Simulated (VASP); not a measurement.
## RPA total energies of Li2O

Wanted: where the RPA puts the energy minimum of Li2O. The scan starts from a database cell, scaled to the smallest volume of the series. The cell is of the fluorite type, one of the forms listed for this formula. The start is a cell from a database of measured crystal structures.

Calculated with VASP 6.6.1; PBE; plane waves and PAW (O_GW, Li_GW), in the first sound run; inputs show where later runs differ.

## 1. The starting structure

Symmetry: Fm-3m, No. 225, cubic system. The conventional cell has a = 4.516 Å, b = 4.516 Å, c = 4.516 Å, α = 90.00°, β = 90.00°, γ = 90.00°. Nearest to O lie 8 Li at 1.96 Å. Nearest to Li lie 4 O at 1.96 Å. Farther neighbours and most contacts between anions are not listed.

Coordinates:

```xyz
3
Lattice="0.0000 2.2579 2.2579 2.2579 0.0000 2.2579 2.2579 2.2579 0.0000" Properties=species:S:1:pos:R:3 pbc="T T T"
O     0.0000    0.0000    0.0000
Li    3.3869    3.3869    3.3869
Li    1.1290    1.1290    1.1290
```

## 2. Orbitals, volume ratio 0.94

RPA gives no stress here, so the energy is scanned over volumes, at one cutoff and mesh. Volumes are given as ratios to a reference cell, and this first cell is that cell scaled to 0.94. Each point starts from PBE orbitals, tightly converged.

Contents of INCAR:

```
SYSTEM = Li2O
PREC = Accurate
ENCUT = 560
EDIFF = 1E-08
NELM = 100
ISMEAR = 0
SIGMA = 0.05
LREAL = .FALSE.
ALGO = Normal
GGA = PE
NBANDS = 10
LORBIT = 11
LWAVE = .TRUE.
LCHARG = .FALSE.
KPAR = 8
```

Contents of POSCAR:

```
Li2O
1.0
    0.0000000000      2.2579459806      2.2579459806
    2.2579459806      0.0000000000      2.2579459806
    2.2579459806      2.2579459806      0.0000000000
O Li
1 2
Direct
    0.0000000000      0.0000000000      0.0000000000
    0.7500000000      0.7500000000      0.7500000000
    0.2500000000      0.2500000000      0.2500000000
```

Contents of KPOINTS:

```
Automatic mesh
0
Gamma
4 4 4
0 0 0
```

PAW data sets: O_GW and Li_GW (PBE family, release 64).

Started as:

```sh
$ mpirun -np 8 vasp_std
```

Output:

```text
[banner, memory and clock lines left out]
running    8 mpi-ranks, on    1 nodes
 distrk:  each k-point on    1 cores,    8 groups
 distr:  one band on    1 cores,    1 groups

 POSCAR found type information on POSCAR O Li
 POSCAR found :  2 types and       3 ions
|                                                                             |
|           W    W    AA    RRRRR   N    N  II  N    N   GGGG   !!!           |
|           W    W   A  A   R    R  NN   N  II  NN   N  G    G  !!!           |
|           W    W  A    A  R    R  N N  N  II  N N  N  G       !!!           |
|           W WW W  AAAAAA  RRRRR   N  N N  II  N  N N  G  GGG   !            |
|           WW  WW  A    A  R   R   N   NN  II  N   NN  G    G                |
|           W    W  A    A  R    R  N    N  II  N    N   GGGG   !!!           |
|                                                                             |
|     For optimal performance we recommend to set                             |
|       NCORE = 2 up to number-of-cores-per-socket                            |
|     NCORE specifies how many cores store one orbital (NPAR=cpu/NCORE).      |
|     This setting can greatly improve the performance of VASP for DFT.       |
|     The default, NCORE=1 might be grossly inefficient on modern             |
|     multi-core architectures or massively parallel machines. Do your        |
|     Unfortunately you need to use the default for GW and RPA                |
|     calculations (for HF NCORE is supported but not extensively tested      |
|     yet).                                                                   |
|                                                                             |

 LDA part: xc-table for (Slater+PW92), standard interpolation
 POSCAR, INCAR and KPOINTS ok, starting setup
 FFT: planning ... GRIDC
 FFT: planning ... GRID_SOFT
 FFT: planning ... GRID
 WAVECAR not read
 entering main loop
       N       E                     dE             d eps       ncg     rms          rms(c)
DAV:   1     0.337270808548E+02    0.33727E+02   -0.39480E+03   160   0.751E+02
DAV:   2    -0.137697459665E+02   -0.47497E+02   -0.41330E+02   184   0.182E+02
DAV:   3    -0.159618247535E+02   -0.21921E+01   -0.21836E+01   208   0.402E+01
DAV:   4    -0.159850217805E+02   -0.23197E-01   -0.23191E-01   184   0.479E+00
DAV:   5    -0.159854785230E+02   -0.45674E-03   -0.45674E-03   222   0.597E-01    0.723E+00
DAV:   6    -0.143345360970E+02    0.16509E+01   -0.11349E+01   232   0.329E+01    0.281E+00
DAV:   7    -0.142835560384E+02    0.50980E-01   -0.15021E-01   208   0.549E+00    0.141E+00
DAV:   8    -0.142700303009E+02    0.13526E-01   -0.37548E-02   172   0.355E+00    0.214E-01
DAV:   9    -0.142698502946E+02    0.18001E-03   -0.72186E-04   222   0.397E-01    0.981E-02
DAV:  10    -0.142702331523E+02   -0.38286E-03   -0.53446E-04   164   0.165E-01    0.113E-02
DAV:  11    -0.142702351548E+02   -0.20026E-05   -0.23422E-05   184   0.383E-02    0.811E-03
DAV:  12    -0.142702344775E+02    0.67731E-06   -0.59141E-06   188   0.274E-02    0.584E-04
DAV:  13    -0.142702345452E+02   -0.67718E-07   -0.73390E-08   178   0.300E-03    0.203E-04
DAV:  14    -0.142702345754E+02   -0.30146E-07   -0.42897E-09   150   0.748E-04    0.162E-04
DAV:  15    -0.142702345800E+02   -0.46276E-08   -0.20342E-09    86   0.566E-04
   1 F= -.14270235E+02 E0= -.14270235E+02  d E =-.101761E-20
 writing wavefunctions
```

Wall time 3 s (8 MPI ranks of Intel Xeon 6975P-C (Granite Rapids), shared host); peak memory 1.2 GiB; 16 s of CPU time.

Lines that name or quote the potential files are left out of all logs, and their timing lines are given in words.

From OUTCAR (step 2):

```text
ion  position               nearest neighbor table
   1  0.000  0.000  0.000-   2 1.96   2 1.96   2 1.96   3 1.96   3 1.96   3 1.96   3 1.96   2 1.96

  LATTYP: Found a face centered cubic cell.
 ALAT       =     4.5158919612

 Subroutine GETGRP returns: Found 48 space group operations
 (whereof 48 operations were pure point group operations)

The static configuration has the point symmetry O_h .

 Found      8 irreducible k-points:

   k-points           NKPTS =      8   k-points in BZ     NKDIM =      8   number of bands    NBANDS=     10

   dimension x,y,z NGX =    28 NGY =   28 NGZ =   28
   dimension x,y,z NGXF=    56 NGYF=   56 NGZF=   56

   ENCUT  =  560.0 eV  41.16 Ry    6.42 a.u.   6.16  6.16  6.16*2*pi/ulx,y,z

   NELECT =       8.0000    total number of electrons

 k-points in reciprocal lattice and weights: Automatic mesh
   0.00000000  0.00000000  0.00000000       0.016
   0.25000000  0.00000000  0.00000000       0.125
   0.50000000  0.00000000  0.00000000       0.062
   0.25000000  0.25000000  0.00000000       0.094
   0.50000000  0.25000000  0.00000000       0.375
  -0.25000000  0.25000000  0.00000000       0.188
   0.50000000  0.50000000  0.00000000       0.047
  -0.25000000  0.50000000  0.25000000       0.094

 average (electrostatic) potential at core
       1 -74.4913       2  -4.2581       3  -4.2581

 E-fermi :  -1.8100

 k-point     1 :       0.0000    0.0000    0.0000
  band No.  band energies     occupation
      1     -17.7514      2.00000
      2      -2.1329      2.00000
      3      -2.1329      2.00000
      4      -2.1329      2.00000
      5       3.6666      0.00000
      6      10.2214      0.00000
      7      10.2214      0.00000
      8      10.2214      0.00000
      9      17.6650      0.00000
    ...

 k-point     2 :       0.2500    0.0000    0.0000
  band No.  band energies     occupation
      1     -17.6254      2.00000
      2      -3.7779      2.00000
      3      -2.3891      2.00000
      4      -2.3891      2.00000
      5       5.0752      0.00000
      6      10.1592      0.00000
      7      10.7211      0.00000
      8      10.7211      0.00000
      9      15.3174      0.00000
    ...

 k-point     3 :       0.5000    0.0000    0.0000
  band No.  band energies     occupation
      1     -17.4849      2.00000
      2      -5.0792      2.00000
      3      -2.6168      2.00000
      4      -2.6168      2.00000
      5       7.5599      0.00000
      6       8.3860      0.00000
      7      10.3274      0.00000
      8      10.3274      0.00000
      9      16.5422      0.00000
    ...

  Total        1.1391395      1.1391395      1.1391395     -0.0000000      0.0000000     -0.0000000
  in kB       79.2714570     79.2714570     79.2714570     -0.0000000      0.0000000     -0.0000000
  external PRESSURE =      79.2714570 kB  Pullay stress =       0.0000000 kB

  energy-cutoff  :      560.00
  volume of cell :       23.02
      direct lattice vectors                 reciprocal lattice vectors
     0.000000000  2.257945981  2.257945981    -0.221440196  0.221440196  0.221440196
     2.257945981  0.000000000  2.257945981     0.221440196 -0.221440196  0.221440196
     2.257945981  2.257945981  0.000000000     0.221440196  0.221440196 -0.221440196

 POSITION                                       TOTAL-FORCE (eV/Angst)
 -----------------------------------------------------------------------------------
      0.00000      0.00000      0.00000        -0.000000     -0.000000      0.000000
      3.38692      3.38692      3.38692        -0.000000     -0.000000      0.000000
      1.12897      1.12897      1.12897         0.000000      0.000000     -0.000000
 -----------------------------------------------------------------------------------
    total drift:                                0.000000     -0.000000     -0.000000

  FREE ENERGIE OF THE ION-ELECTRON SYSTEM (eV)
  ---------------------------------------------------
  free  energy   TOTEN  =       -14.2702345800 eV

  energy  without entropy=      -14.2702345800  energy(sigma->0) =      -14.27023458

 total charge
# of ion       s       p       d       tot
------------------------------------------
    1        1.505   3.478   0.000   4.983
    2        0.190   0.403   0.121   0.714
    3        0.190   0.403   0.121   0.714
--------------------------------------------------
tot          1.884   4.285   0.241   6.411

[... 3 further parts left out ...]
```

The gap is read on the k-mesh alone, so it is an upper bound where the band edges lie off the mesh.

A gap read on the k-mesh alone can miss the band edges.

This step gave:

| Property | Result |
| --- | --- |
| free energy (TOTEN) | -14.27 eV |
| Fermi energy | -1.81 eV |
| pressure | 7.927 GPa |
| gap on the k-mesh | 5.115 eV |
| least direct gap on the k-mesh | 5.800 eV |

## 3. Exact exchange, volume ratio 0.94

This step: Hartree-Fock energy on PBE orbitals; plane waves and PAW (O_GW, Li_GW) (VASP 6.6.1).

The Hartree-Fock energy is evaluated once on these orbitals (ALGO = Eigenval, NELM = 1), without letting them relax. It uses the mesh of the correlation step, and the total energy is their sum.

Contents of INCAR:

```
SYSTEM = Li2O
PREC = Accurate
ENCUT = 560
ISMEAR = 0
SIGMA = 0.05
LREAL = .FALSE.
GGA = PE
NBANDS = 10
ALGO = Eigenval
NELM = 1
LHFCALC = .TRUE.
AEXX = 1
ALDAC = 0
AGGAC = 0
PRECFOCK = Normal
LWAVE = .FALSE.
LCHARG = .FALSE.
```

POSCAR is that of step 2.

KPOINTS is that of step 2.

The WAVECAR or CHGCAR of an earlier step is read.

Started as:

```sh
$ mpirun -np 8 vasp_std
```

Output:

```text
[banner, memory and clock lines left out]
running    8 mpi-ranks, on    1 nodes
 distrk:  each k-point on    8 cores,    1 groups
 distr:  one band on    1 cores,    8 groups

 POSCAR found type information on POSCAR O Li
 POSCAR found :  2 types and       3 ions
 [... a notice as in an earlier step ...]

 LDA part: xc-table for (Slater+PW92), standard interpolation
|                                                                             |
|           W    W    AA    RRRRR   N    N  II  N    N   GGGG   !!!           |
|           W    W   A  A   R    R  NN   N  II  NN   N  G    G  !!!           |
|           W    W  A    A  R    R  N N  N  II  N N  N  G       !!!           |
|           W WW W  AAAAAA  RRRRR   N  N N  II  N  N N  G  GGG   !            |
|           WW  WW  A    A  R   R   N   NN  II  N   NN  G    G                |
|           W    W  A    A  R    R  N    N  II  N    N   GGGG   !!!           |
|                                                                             |
|     The number of bands has been changed from the values supplied in        |
|     The orbitals not found in the WAVECAR file will be initialized with     |
|     random numbers, which is usually adequate. For correlated               |
|     calculations, however, you should redo the groundstate calculation.     |
|     I found NBANDS = 10. Now, NBANDS = 16.                                  |
|                                                                             |

 found WAVECAR, reading the header
  number of bands has changed, file:    10 present:    16
  trying to continue reading WAVECAR, but it might fail
 POSCAR, INCAR and KPOINTS ok, starting setup
 FFT: planning ... GRIDC
 FFT: planning ... GRID_SOFT
 FFT: planning ... GRID
 reading WAVECAR
 random initialization beyond band           10
 the WAVECAR file was read successfully
 initial charge from wavefunction
 entering main loop
       N       E                     dE             d eps       ncg     rms          rms(c)
EIG:   1    -0.252659264518E+02   -0.25266E+02    0.00000E+00     0   0.000E+00
   1 F= -.25265926E+02 E0= -.25265926E+02  d E =-.394388E-12
```

Wall time 5 s (8 MPI ranks); peak memory 0.88 GiB; 33 s of CPU time.

From OUTCAR (step 3):

```text
The static configuration has the point symmetry O_h .

 Found      8 irreducible k-points:

   k-points           NKPTS =      8   k-points in BZ     NKDIM =     64   number of bands    NBANDS=     16

   NELECT =       8.0000    total number of electrons

  exchange ACFDT corr.  =        -0.00000000  see jH, gK, PRB 81, 115126

 E-fermi :  -1.8987

 k-point     1 :       0.0000    0.0000    0.0000
  band No.  band energies     occupation
      1     -29.3673      2.00000
      2      -7.8229      2.00000
      3      -7.8229      2.00000
      4      -7.8229      2.00000
      5       8.3417      0.00000
      6      15.9367      0.00000
      7      15.9367      0.00000
      8      15.9367      0.00000
      9      23.7937      0.00000
    ...

 k-point     2 :       0.2500    0.0000    0.0000
  band No.  band energies     occupation
      1     -29.1923      2.00000
      2      -9.7591      2.00000
      3      -8.1390      2.00000
      4      -8.1390      2.00000
      5      10.0558      0.00000
      6      16.0753      0.00000
      7      16.4676      0.00000
      8      16.4676      0.00000
      9      21.4131      0.00000
    ...

 POSITION                                       TOTAL-FORCE (eV/Angst)
 -----------------------------------------------------------------------------------
      0.00000      0.00000      0.00000         0.000000      0.000000      0.000000
      3.38692      3.38692      3.38692         0.000000      0.000000      0.000000
      1.12897      1.12897      1.12897        -0.000000     -0.000000     -0.000000
 -----------------------------------------------------------------------------------
    total drift:                                0.000000      0.000000      0.000000

  FREE ENERGIE OF THE ION-ELECTRON SYSTEM (eV)
  ---------------------------------------------------
  free  energy   TOTEN  =       -25.2659264518 eV

  energy  without entropy=      -25.2659264518  energy(sigma->0) =      -25.26592645

[... 7 parts as in an earlier step ...]

[... 5 further parts left out ...]
```

The k-mesh is coarse for unscreened exact exchange, which converges slowly with it.

Numbers from this step:

| Quantity | Value |
| --- | --- |
| free energy (TOTEN) | -25.27 eV |

The Hartree-Fock energy on these orbitals is -8.4220 eV an atom.

## 4. Empty bands, volume ratio 0.94

This step: PBE; plane waves and PAW (O_GW, Li_GW) (VASP 6.6.1).

The next step needs empty bands that the ground-state run didn't converge, so the Hamiltonian is diagonalised exactly for NBANDS bands, in a single step. LOPTICS writes the k-derivatives of the orbitals (WAVEDER), which give the long-wavelength limit of the screening.

Contents of INCAR:

```
SYSTEM = Li2O
PREC = Accurate
ENCUT = 560
ISMEAR = 0
SIGMA = 0.05
LREAL = .FALSE.
GGA = PE
NBANDS = 696
ALGO = Exact
NELM = 1
LWAVE = .TRUE.
LCHARG = .FALSE.
LOPTICS = .TRUE.
NEDOS = 1000
CSHIFT = 0.1
```

POSCAR is that of step 3.

KPOINTS is that of step 3.

Started as:

```sh
$ mpirun -np 8 vasp_std
```

Output:

```text
[banner, memory and clock lines left out]
running    8 mpi-ranks, on    1 nodes
 distrk:  each k-point on    8 cores,    1 groups
 distr:  one band on    1 cores,    8 groups

 POSCAR found type information on POSCAR O Li
 POSCAR found :  2 types and       3 ions
 [... a notice as in an earlier step ...]

 LDA part: xc-table for (Slater+PW92), standard interpolation
 found WAVECAR, reading the header
  number of bands has changed, file:    10 present:   696
  trying to continue reading WAVECAR, but it might fail
 POSCAR, INCAR and KPOINTS ok, starting setup
 FFT: planning ... GRIDC
 FFT: planning ... GRID_SOFT
 FFT: planning ... GRID
 reading WAVECAR
 random initialization beyond band           10
 the WAVECAR file was read successfully
 initial charge from wavefunction
 entering main loop
       N       E                     dE             d eps       ncg     rms          rms(c)
DIA:   1    -0.142702345800E+02   -0.14270E+02    0.00000E+00     0   0.000E+00
   1 F= -.14270235E+02 E0= -.14270235E+02  d E =-.571624E-55
 writing wavefunctions
 optical routines
 imaginary and real dielectric function
 recalculating local potential from charge density
 direction            1
 direction            2
 direction            3
```

The job ended after 3.8 s (8 MPI ranks; peak memory 1 GiB; 23 s of CPU time).

Parts of OUTCAR (step 4):

```text
The static configuration has the point symmetry O_h .

 Found      8 irreducible k-points:

   k-points           NKPTS =      8   k-points in BZ     NKDIM =      8   number of bands    NBANDS=    696

   NELECT =       8.0000    total number of electrons

 E-fermi :  -1.5839

  Total        1.1392156      1.1392156      1.1392156      0.0000000     -0.0000000      0.0000000
  in kB       79.2767529     79.2767529     79.2767529      0.0000000     -0.0000000      0.0000000
  external PRESSURE =      79.2767529 kB  Pullay stress =       0.0000000 kB

 POSITION                                       TOTAL-FORCE (eV/Angst)
 -----------------------------------------------------------------------------------
      0.00000      0.00000      0.00000        -0.000000      0.000000     -0.000000
      3.38692      3.38692      3.38692        -0.000000     -0.000000      0.000000
      1.12897      1.12897      1.12897         0.000000      0.000000      0.000000
 -----------------------------------------------------------------------------------
    total drift:                                0.000000     -0.000000     -0.000000

 plasma frequency squared (from intraband transitions) (eV^2)
  --------------------------------------------------------------------------------------
       0.000       0.000       0.000
       0.000       0.000       0.000
       0.000       0.000       0.000

[... 15 parts as in an earlier step ...]

[... 1 further part left out ...]
```

WAVECAR now holds 696 bands for 8 electrons. Its independent-particle dielectric tensor has xx, yy, zz = 3.0, 3.0, 3.0 on this mesh, which isn't tested for convergence in mesh or bands and lacks local fields.

(Part 1 of 6 ends here.)

[Lines on the potential files, build, host, timing and source positions are cut from VASP's logs without a mark.]

[Logs are printed without paths, hosts, clocks, repeated set-up lines and the standing remarks that a program may print on its own settings, such as how far it seeks lower states.]

[Hosts, paths, dates, database ids (printed as entryN), source tags and the programs' standing remarks are cut or masked in the printed files.]

[Pressures printed for these runs are not shown converged in the cutoff: they can be off by several GPa and have the wrong sign.]
